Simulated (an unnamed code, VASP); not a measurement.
**Ga35N36 (V_Ga): VASP beside the unnamed code**

Wanted: the spread between two codes on one cell, functional and k mesh. Of the first pair: The structure shown is the start of the unnamed-code relaxation below; VASP solves that cell, so the two are compared at the walk's first step.

Main program and level: unnamed code; plane waves, with VASP 6.6.1 beside it; r2SCAN.

## 1. Starting point

The cell holds 71 atoms: 35 Ga and 36 N. Cell: a = 9.550 Å, b = 9.550 Å, c = 10.368 Å, α = 90.0°, β = 90.0°, γ = 120.0°. It derives from GaN (GaN (P6_3mc)). Nearest the centre at fractional (0.444, 0.556, 0.500): N55 at 1.92 Å, N56 at 1.92 Å, N52 at 1.95 Å, N40 at 1.99 Å, Ga7 at 3.14 Å, Ga18 at 3.14 Å, Ga22 at 3.16 Å, Ga20 at 3.17 Å. The cell carries charge −1.

Structure file:

```cif
data_structure
_symmetry_space_group_name_H-M 'P 1'
_symmetry_Int_Tables_number 1
_cell_length_a 9.5498
_cell_length_b 9.5498
_cell_length_c 10.3677
_cell_angle_alpha 90.000
_cell_angle_beta 90.000
_cell_angle_gamma 120.000
_cell_volume 818.84
loop_
_atom_site_label
_atom_site_type_symbol
_atom_site_fract_x
_atom_site_fract_y
_atom_site_fract_z
_atom_site_occupancy
Ga1 Ga 0.21996 0.11112 0.25387 1
Ga2 Ga 0.10624 0.21668 0.49896 1
Ga3 Ga 0.22192 0.10749 0.75321 1
Ga4 Ga 0.11376 0.22103 0.99588 1
Ga5 Ga 0.21891 0.44641 0.25174 1
Ga6 Ga 0.11166 0.56007 0.50233 1
Ga7 Ga 0.22248 0.44266 0.74511 1
Ga8 Ga 0.11441 0.55427 0.99656 1
Ga9 Ga 0.21696 0.77360 0.24760 1
Ga10 Ga 0.11365 0.89391 0.49693 1
Ga11 Ga 0.22432 0.78352 0.74810 1
Ga12 Ga 0.11211 0.89440 0.00071 1
Ga13 Ga 0.55473 0.10568 0.24846 1
Ga14 Ga 0.44419 0.21716 0.49799 1
Ga15 Ga 0.56099 0.11547 0.75099 1
Ga16 Ga 0.44925 0.22163 0.00032 1
Ga17 Ga 0.55094 0.43904 0.24827 1
Ga18 Ga 0.55249 0.44194 0.74549 1
Ga19 Ga 0.44575 0.55705 0.99492 1
Ga20 Ga 0.55964 0.77602 0.24943 1
Ga21 Ga 0.44959 0.89331 0.50146 1
Ga22 Ga 0.55770 0.78074 0.74539 1
Ga23 Ga 0.44203 0.89222 0.99801 1
Ga24 Ga 0.88755 0.11015 0.25425 1
Ga25 Ga 0.78219 0.22635 0.49674 1
Ga26 Ga 0.88846 0.11511 0.75234 1
Ga27 Ga 0.77881 0.22502 0.00379 1
Ga28 Ga 0.89165 0.44170 0.24750 1
Ga29 Ga 0.77380 0.54967 0.50011 1
Ga30 Ga 0.88776 0.44315 0.75427 1
Ga31 Ga 0.78180 0.55814 0.99598 1
Ga32 Ga 0.88596 0.77191 0.24856 1
Ga33 Ga 0.78172 0.89307 0.50252 1
Ga34 Ga 0.88360 0.77723 0.75070 1
Ga35 Ga 0.77476 0.88291 0.99916 1
N36 N 0.21661 0.11027 0.43848 1
N37 N 0.11152 0.22429 0.18346 1
N38 N 0.22176 0.10906 0.94245 1
N39 N 0.11182 0.22720 0.68579 1
N40 N 0.21741 0.44424 0.43587 1
N41 N 0.11590 0.56019 0.18596 1
N42 N 0.22406 0.44121 0.94042 1
N43 N 0.10758 0.55318 0.69186 1
N44 N 0.22304 0.78243 0.43520 1
N45 N 0.10555 0.88400 0.18760 1
N46 N 0.22005 0.77518 0.94216 1
N47 N 0.11010 0.89331 0.68935 1
N48 N 0.55214 0.10532 0.43655 1
N49 N 0.44989 0.22562 0.18992 1
N50 N 0.56035 0.11293 0.93502 1
N51 N 0.44185 0.21813 0.69148 1
N52 N 0.56094 0.44919 0.43886 1
N53 N 0.44326 0.55185 0.18413 1
N54 N 0.55114 0.44363 0.94091 1
N55 N 0.44048 0.55342 0.68434 1
N56 N 0.55093 0.77348 0.43549 1
N57 N 0.43941 0.88908 0.18886 1
N58 N 0.55729 0.78243 0.93493 1
N59 N 0.44525 0.89428 0.68945 1
N60 N 0.88309 0.10918 0.43694 1
N61 N 0.77321 0.22200 0.19059 1
N62 N 0.89358 0.11656 0.93695 1
N63 N 0.77183 0.21861 0.68858 1
N64 N 0.88927 0.44762 0.43395 1
N65 N 0.77883 0.55136 0.18616 1
N66 N 0.89135 0.44508 0.93358 1
N67 N 0.78126 0.55789 0.68405 1
N68 N 0.89137 0.78146 0.44176 1
N69 N 0.77730 0.88569 0.18403 1
N70 N 0.88367 0.77675 0.93985 1
N71 N 0.77453 0.89041 0.68501 1
```

## 2. The unnamed code: relaxation, r2SCAN

The unnamed code runs on its PAW soft_1 files.

The two programs are compared at the cell with which this relaxation starts, whose forces are those of its first step.

File input.yaml:

```yaml
crystal:
  lattice:
    - [3.18327261, 0.0, 0.0]
    - [-1.5916363, 2.75679494, 0.0]
    - [0.0, 0.0, 5.18383173]
  atoms:
    - { symbol: Ga, position: [0.666667, 0.333333, 0.499106] }
    - { symbol: Ga, position: [0.333333, 0.666667, 0.999106] }
    - { symbol: "N", position: [0.666667, 0.333333, 0.875894] }
    - { symbol: "N", position: [0.333333, 0.666667, 0.375894] }
  supercell: [3, 3, 2]
  defects: [{ vacancy: 33 }]
total_charge: -1
basis:
  ecutwfc: 500
  xc_grid: 2
hamiltonian:
  xc: r2scan
  pseudopotentials: { kind: paw, paw: { folder: soft_1 } }
kpoints:
  mp_grid: { grid: [1, 1, 1], shift: [0.25, 0.25, 0.25] }
magnetization:
  spin_polarized: true
  initial_magnetization: 2
  spin_locking: { lock_magnetization: hard }
scf:
  occupations: { method: fixed }
  max_iter: 80
output:
  forces: true
  charged_corrections:
    epsilon: [5.83, 5.83, 6.02]
    static_epsilon: [10.1, 10.1, 11.19]
    defect_position: [0.444444, 0.555556, 0.499553]
relax:
  f_tol: 0.02
  max_steps: 60
  random_displacement: { amplitude: 0.05, seed: 3553 }
checkpoint:
  write: "../qm1_M2.relax.run"
  compress: false
  write_wavefunctions: true
  write_every: 100000
```

Started as:

```bash
$ dft run input.yaml --threads 32 --pin off --max-ram 84787MiB --backend cuda --events-out ev --progress --plain --runs-dir out --max-vram 78GiB
```

Numbers of over 12 decimals in the logs are rounded to 6 here.

Log:

```text
Warning: This run holds its total moment fixed (magnetization.spin_locking.lock_magnetization: hard) and mixes its density by anderson or broyden (scf.mixing.algorithm, typed or taken by auto). Slabs with a fixed moment have converged under broyden above another state at the same moment, at the default mixing steps and at smaller ones, and under scf.lower_state_search: standard, light or off a state that such a mixer
Engine: dft, aarch64-unknown-linux-gnu
Pseudopotentials: kind: paw
Pseudopotential: Ga, paw, valence charge 13, recommended cutoff 500 eV (meta_gga), soft_1/Ga.paw
Pseudopotential: N, paw, valence charge 5, recommended cutoff 500 eV (meta_gga), soft_1/N.paw
Functional definition: r2SCAN
  parameter k0 = 0.174
  parameter k1 = 0.065
  parameter a1 = 4.9479
  exchange = r2scan_x(k0 = k0, k1 = k1, a1 = a1)
  correlation = r2scan_c
[...]
Crystal: 71 atoms, lattice volume = 818.845 Å³
Basis set: ecut = 500 eV, 20899 PW (Γ), exchange–correlation on 144×144×160 points (8 copies of the dense FFT grid, shifted against one another)
Bands: 390, of which v1, the nominal top of the filled ones, is band 318 counted from 1 (317 counted from 0)
Symmetry: 1 space group operations
k-points: 1
Non-local potential: Ga, projectors of the file, l = 0: 2, l = 1: 2, l = 2: 3, l = 3: 1
Non-local potential: N, projectors of the file, l = 0: 2, l = 1: 2, l = 2: 1
PAW form: soft (Blöchl's): semilocal exchange-correlation on the pseudo side does not see the compensation charge
PAW frozen core: Ga, regenerated for the run's functional (the file was generated under x = pbe(κ = 0.804, μ = 0.219515), c = pbe(β = 0.066725))
PAW frozen core: N, regenerated for the run's functional (the file was generated under x = pbe(κ = 0.804, μ = 0.219515), c = pbe(β = 0.066725))
PAW one-centre angular grid: Ga, 590 points (default); XC on 160 Gauss nodes
PAW one-centre angular grid: N, 302 points (default); XC on 160 Gauss nodes
Initial density: superposition of atomic densities (chi_scale 0.1, normalization cell, long waves kept (reshape's long-wave potential 0.23 eV rms))
Starting moments: Σ|m| = 2 μB on 71 of 71 sites
Initial wavefunctions: pseudopotential atomic-orbital guess
[...]
Functional: x = r2scan, c = r2scan; τ floored in thin density (d = 2e-4 eV/Å³)
SCF iter   1: F=—  HF=-146555.267095 eV  |Δ(HF+E_count)|=         —  Δρ=5.69e-2 (↑5.39e-2 ↓5.69e-2)  dr2=8.08e1  dr2_τ=2.48e0  dr2_m=6.50e-1  M=2.000 μB ∫|m|=2.136 μB  Hψ=2063
preconditioner: auto → Resta (q_TF=auto, 2.616 Å⁻¹)  ε∞=4.5  [insulator: Δε(μ)=0.226 eV  Ē_g=17.602 eV  n_scr=236 (ndim 8)  ℏωp=32.7 eV  f_vac=0.001  ε∞_Penn≈4.5]
spin=Collinear: Resta preconditioning applied to the charge; magnetization (m = ρ↑ − ρ↓) channel mixes plain (no charge-response kernel on spin).
SCF iter   2: F=—  HF=-146543.281335 eV  |Δ(HF+E_count)|=    1.20e1  Δρ=3.54e-2 (↑3.54e-2 ↓3.47e-2)  dr2=2.92e1  dr2_τ=1.22e-1  dr2_m=1.66e-2  M=2.000 μB ∫|m|=2.411 μB  Hψ=1488  κ⁻¹=1.0e0(r=1)
[...]
SCF iter  18: F=-146541.795286 eV  HF=-146541.795285 eV  |Δ(HF+E_count)|=   9.14e-6  Δρ=1.03e-5 (↑9.07e-6 ↓1.03e-5)  dr2=1.60e-6  dr2_τ=1.38e-8  dr2_m=5.64e-8  M=2.000 μB ∫|m|=2.431 μB  Hψ=2058
SCF 1 converged in 18 iterations: F = -146541.795286 eV  dr2 = 1.60e-6
  greatest PAW one-centre occupation: 0.995 electrons in one spin orbital (limit 2), on the Ga atom at site 12 (counted from 0), in its partial waves of l = 2
relax step   1: F+E_penalty+E_count = -146541.79528573 eV  Δ(F+E_penalty+E_count) = +0.000e0 eV  max|allowed force component| = 2.100e0 eV/Å  Δτ_max = 0.0000 Å  (18 SCF iters, dr2 threshold 1.00e-5 eV, accepted)
[...]
Starting moments: Σ|m| = 2 μB on 71 of 71 sites; this step starts from the density that it was given
[...]
iter 1 solved again at ethr=7.00e-5 eV; its pass at ethr=3.10e-3 eV (dr2=4.45e-1 eV) is discarded
SCF iter   1: F=—  HF=-146542.857356 eV  |Δ(HF+E_count)|=         —  Δρ=6.98e-3 (↑5.66e-3 ↓6.98e-3)  dr2=4.43e-1  dr2_τ=4.42e-1  dr2_m=1.03e-1  M=2.000 μB ∫|m|=2.432 μB  Hψ=2693
preconditioner: auto → Resta (q_TF=auto, 2.616 Å⁻¹)  ε∞=4.5  [insulator: Δε(μ)=0.380 eV  Ē_g=17.432 eV  n_scr=236 (ndim 8)  ℏωp=32.7 eV  f_vac=0.015  ε∞_Penn≈4.5]
[...]
SCF 2 converged in 13 iterations: F = -146543.503164 eV  dr2 = 2.29e-5
[...]
SCF 3 converged in 14 iterations: F = -146544.038790 eV  dr2 = 2.59e-6
[...]
SCF 4 converged in 14 iterations: F = -146544.049848 eV  dr2 = 3.72e-7
[...]
SCF 5 converged in 14 iterations: F = -146544.053113 eV  dr2 = 1.27e-7
[...]
SCF 6 converged in 13 iterations: F = -146544.036299 eV  dr2 = 1.14e-6
[...]
SCF 7 converged in 15 iterations: F = -146544.058964 eV  dr2 = 5.12e-8
[...]
iter 1 solved again at ethr=8.17e-12 eV; its pass at ethr=3.10e-3 eV (dr2=5.20e-8 eV) is discarded
SCF iter   1: F=—  HF=-146544.058964 eV  |Δ(HF+E_count)|=         —  Δρ=1.56e-6 (↑1.39e-6 ↓1.56e-6)  dr2=5.12e-8  dr2_τ=4.23e-10  dr2_m=1.01e-9  M=2.000 μB ∫|m|=2.417 μB  Hψ=2802
[...]
SCF iter   2: F=-146544.058964 eV  HF=-146544.058964 eV  |Δ(HF+E_count)|=   3.59e-8  Δρ=1.23e-6 (↑1.11e-6 ↓1.23e-6)  dr2=3.47e-8  dr2_τ=1.98e-10  dr2_m=3.62e-10  M=2.000 μB ∫|m|=2.417 μB  Hψ=1708
SCF 8 converged in 2 iterations: F = -146544.058964 eV  dr2 = 3.47e-8
[...]
NSCF: frozen V_eff on 1 k-points
the band table was solved once a step of the walk had ended and its energy, with any forces and stress, was formed, with the checks that follow a solve (2809 applications of the Hamiltonian). They found nothing against the state; the energy, forces and stress were not computed again (output.eigenvalues in the input reference)
SCF converged after 2 iterations
Stability not checked: this state was not tested for a lower state beside it, because the mixer in use, unlike msr1, does not test its closes by its own steps (another_mixer; see scf.mixing.algorithm and scf.lower_state_search)
Magnetization: 2.0000 μB (319.0000 up, 317.0000 down)
Absolute magnetization: 2.4196 μB (∫|ρ↑−ρ↓|, with the PAW one-centre terms)
Spin contamination: 0.0224 ħ² per cell (⟨S²⟩ above its minimum at these occupations)
Per-site moments (μB) at R_I (Å): [(4.472171629117636e-5, 0.801202), (0.000292409, 0.771057), (0.00174305, 0.798624), (0.00415539, 0.800715), (-3.369201815667359e-5, 0.799462), (0.000248755, 0.800715), (3.819778634738186e-5, 0.802612), (-0.00179984, 0.799081), (0.0010366, 0.77
Free energy (F): -146544.058964 eV
Harris-Foulkes:  -146544.058964 eV  (|F-HF|=3.30e-8)
Internal energy: -146544.058964 eV  (E = F + TS)
E sigma→0 (E₀):  -146544.058964 eV
Fermi energy:    9.590810 (↑ 9.067748, ↓ 9.590810) eV
--- Per-component energies (eV) ---
  E_band       = -726.437144
  E_kinetic    = 8551.418280
  E_local      = -51562.542372  (includes V_loc(G=0)·N_el)
  E_nonlocal   = -1818.060114
  E_hartree    = 32334.144321
  E_xc         = -4121.076389
  E_vxc        = -4994.976988  (∫ρ·V_xc dr)
  E_paw        = -75078.985727  (= ΣΔE_a)
  E_vpaw       = -15843.838768  (= ΣTr[D̂ρ^β])
  E_aug_tail   = 0.000831  (compensation charges beyond the density's cutoff)
  E_vtau       = 273.273093  (kinetic-family band-sum trace: ∫τ·v_τ [+ j·A + Jᵃ·Aᵃ] dr)
  E_ewald      = -54825.036176
  E_core_change = -23.921620  (= ΣΔE_core)
  E_smearing   = -0.000000  (= −TS)
  E_closure    = 0.000000  (closes the sum)
  E_deformation_potential = -17.724639  (in the stress; not in F)
  Σ components = -146544.058964   (vs F -146544.058964, Δ=0.00e0)
--- Forces (eV/Å), atoms counted from 1 ---
  atom   1  Ga    -0.00498418     0.00636686     0.00644435
  atom   2  Ga    -0.00157744     0.00144864    -0.00374743
  atom   3  N      0.00068746    -0.00073155     0.00209350
  atom   4  N      0.00243075    -0.00123444    -0.00378478
  atom   5  Ga    -0.00131443     0.00423984    -0.00423414
  atom   6  Ga     0.00090632     0.00150062     0.00632419
  [... 65 more lines of this table ...]
  max |Σ_I F_I| component: 4.78e-3 eV/Å
--- Charged-cell corrections in eV (Makov–Payne, q = -1.000 e, ε = [10.100, 10.100, 11.190]) ---
  F (periodic)     = -146544.058964  (uncorrected; the corrections below are reported, never added to it)
  E_corr1          = +0.209877  (monopole, q²α_M/2ε̄L, of the cell on which ε is isotropic)
  F Makov-Payne    = -146543.849087  (F + E_corr1; no measured alignment; for a localised charge, not one spread in a band: unchecked)
  no potential alignment in this run, which stands beside a crystal: run the host's input off dft write-host-input, and read the two finished runs by dft place-levels (neither reads a slab, a wire or a sheet, whose cell leaves a vacuum)
--- Band table (eV) ---
  k-point 0 ↑: bands = ["-7.4986", "-7.3131", "-7.2604", "-7.1946", "-7.0630", "-6.9866", "-6.9049", "-6.8904", "-6.8646", "-6.8064", "-6.7881", "-6.7708", "-6.7603", "-6.7546", "-6.7420", "-6.7183", 
  k-point 0 ↓: bands = ["-7.4748", "-7.2952", "-7.2178", "-7.1671", "-7.0369", "-6.9504", "-6.8934", "-6.8661", "-6.8432", "-6.7927", "-6.7835", "-6.7493", "-6.7423", "-6.7327", "-6.7269", "-6.7043", 
--- Relaxed structure (7 steps of the walk, 6 accepted, 0 SCFs on fresh bases) ---
  F+E_penalty+E_count = -146544.05896425 eV   max|allowed force component| = 1.196e-2 eV/Å
  atoms:
    - { symbol: Ga, position: [0.222038, 0.111320, 0.249157] }
    - { symbol: Ga, position: [0.112546, 0.225143, 0.498781] }
    - { symbol: N, position: [0.220878, 0.110408, 0.437529] }
    - { symbol: N, position: [0.110903, 0.221600, 0.186700] }
    - { symbol: Ga, position: [0.221540, 0.111057, 0.749270] }
    - { symbol: Ga, position: [0.110370, 0.222579, 0.999475] }
  [... 65 more lines of this table ...]
```

Wall time 12 s (1 × NVIDIA GB200 (shared by up to 2 runs) with 32 threads of Arm Neoverse V2, shared host); peak memory 2.3 GiB.

The column dr2 measures how far the density is from self-consistency, as an energy; F and HF (Harris–Foulkes) agree once it is small.

[end of part 1 of 2]

[Lines on the potential files, build, host, timing and source positions are cut from VASP's logs without a mark.]

[Logs are printed without paths, hosts, clocks, repeated set-up lines and the standing remarks that a program may print on its own settings, such as how far it seeks lower states.]

[Hosts, paths, dates, database ids (printed as entryN), source tags and the programs' standing remarks are cut or masked in the printed files.]

[VASP runs that did not converge can be left out without a line of their own.]
